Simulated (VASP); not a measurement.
Input of a VASP 6.6.1 run:

The input INCAR:

```
SYSTEM = SnSb
ALGO     = Fast           ! electronic algorithm
EDIFF    = 1E-6           ! SCF threshold, eV
ENCUT    = 520            ! plane-wave cutoff, eV
GGA      = PS             ! functional
ISIF     = 2              ! what is computed and relaxed
ISMEAR   = 0              ! smearing method
LASPH    = .True.         ! aspherical terms in the spheres
LCHARG   = .False.        ! write CHGCAR
LREAL    = .False.        ! projectors in reciprocal space
LWAVE    = .False.        ! write WAVECAR
NBANDS   = 16             ! bands
NELM     = 100            ! most SCF steps
PREC     = Accurate       ! precision mode
SIGMA    = 0.15           ! smearing width, eV
```

KPOINTS

```
k-points
0
Gamma
  12 12 12
  0 0 0
```

File POSCAR:

```
SnSb
1.0
    0.0000000000      3.4592260000      3.4592260000
    3.4592260000      0.0000000000      3.4592260000
    3.4592260000      3.4592260000      0.0000000000
Sn Sb
1 1
Direct
    0.0000000000      0.0000000000      0.0000000000
    0.7500000000      0.7500000000      0.7500000000
```

Potentials or basis: VASP PAW PBE potentials, release 64 (Sn_d, Sb).

Command:

```bash
$ cat potpaw_PBE.64/Sn_d/POTCAR potpaw_PBE.64/Sb/POTCAR > POTCAR
$ mpirun -np 1 vasp_std > vasp.out
```

(1) Estimate the pressure.

(2) Predict the band gap on the k mesh.

## Answers

(1) -1.8 GPa.

(2) none (metal or under the smearing width).

Caveat: the PAW data sets were made with another functional, which shifts forces and pressure a little.

Timing: the PBEsol single point behind this (2 atoms in its input) took 63 s of wall time on one MPI rank of Intel Xeon Platinum 8259CL (Skylake/Cascade Lake). The host was shared with other jobs, which can slow a run.
